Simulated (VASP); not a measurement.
Input of a VASP 6.6.1 run:

File INCAR:

```
PREC     = Accurate       # precision mode
ENCUT    = 520            # plane-wave cutoff, eV
EDIFF    = 1E-7           # SCF threshold, eV
ISMEAR   = -1             # smearing method
SIGMA    = 0.05           # smearing width, eV
LREAL    = False          # projectors in reciprocal space
LASPH    = True           # aspherical terms in the spheres
NELM     = 80             # most SCF steps
ALGO     = Normal         # electronic algorithm
ISIF     = 2              # what is computed and relaxed
LWAVE    = False          # write WAVECAR
LCHARG   = False          # write CHGCAR
LDIPOL   = True         
IDIPOL   = 3            
DIPOL    = 0.5 0.5 0.500
GGA      = PE             # functional
EFIELD   = -0.3         
LVHAR    = True         
LVACPOTAV= True
```

File KPOINTS:

```
regular mesh
0
Gamma
  8 8 1
```

File POSCAR:

```
ScIn
1.0
    3.1949435800      0.0000000000      0.0000000000
    0.0000000000      3.1949435800      0.0000000000
    0.0000000000      0.0000000000     25.9493383500
In Sc
3 3
Direct
    0.5000000000      0.5000000000      0.2890247103
    0.5000000000      0.5000000000      0.4578049421
    0.5000000000      0.5000000000      0.6265851738
    0.0000000000      0.0000000000      0.3734148262
    0.0000000000      0.0000000000      0.5421950579
    0.0000000000      0.0000000000      0.7109752897
```

Potentials or basis: VASP PAW PBE potentials, release 64 (In_d, Sc_sv).

Command:

```bash
$ cat potpaw_PBE.64/In_d/POTCAR potpaw_PBE.64/Sc_sv/POTCAR > POTCAR
$ mpirun -np 1 vasp_std > vasp.out
```

Predict the band gap on the k mesh.

none (metal or under the smearing width).

Predict the largest force.

0.155 eV/Å.

Forces in eV/Å, atoms in the order of the input:
```
In   0.000  0.000  0.072
In   0.000  0.000 -0.001
In   0.000  0.000  0.095
Sc   0.000  0.000 -0.068
Sc   0.000  0.000  0.058
Sc   0.000  0.000 -0.155
```

The VASP run behind this took 10 min of wall time on one MPI rank of Intel Xeon Platinum 8259CL (Skylake/Cascade Lake). The host was shared, so the time is rough.
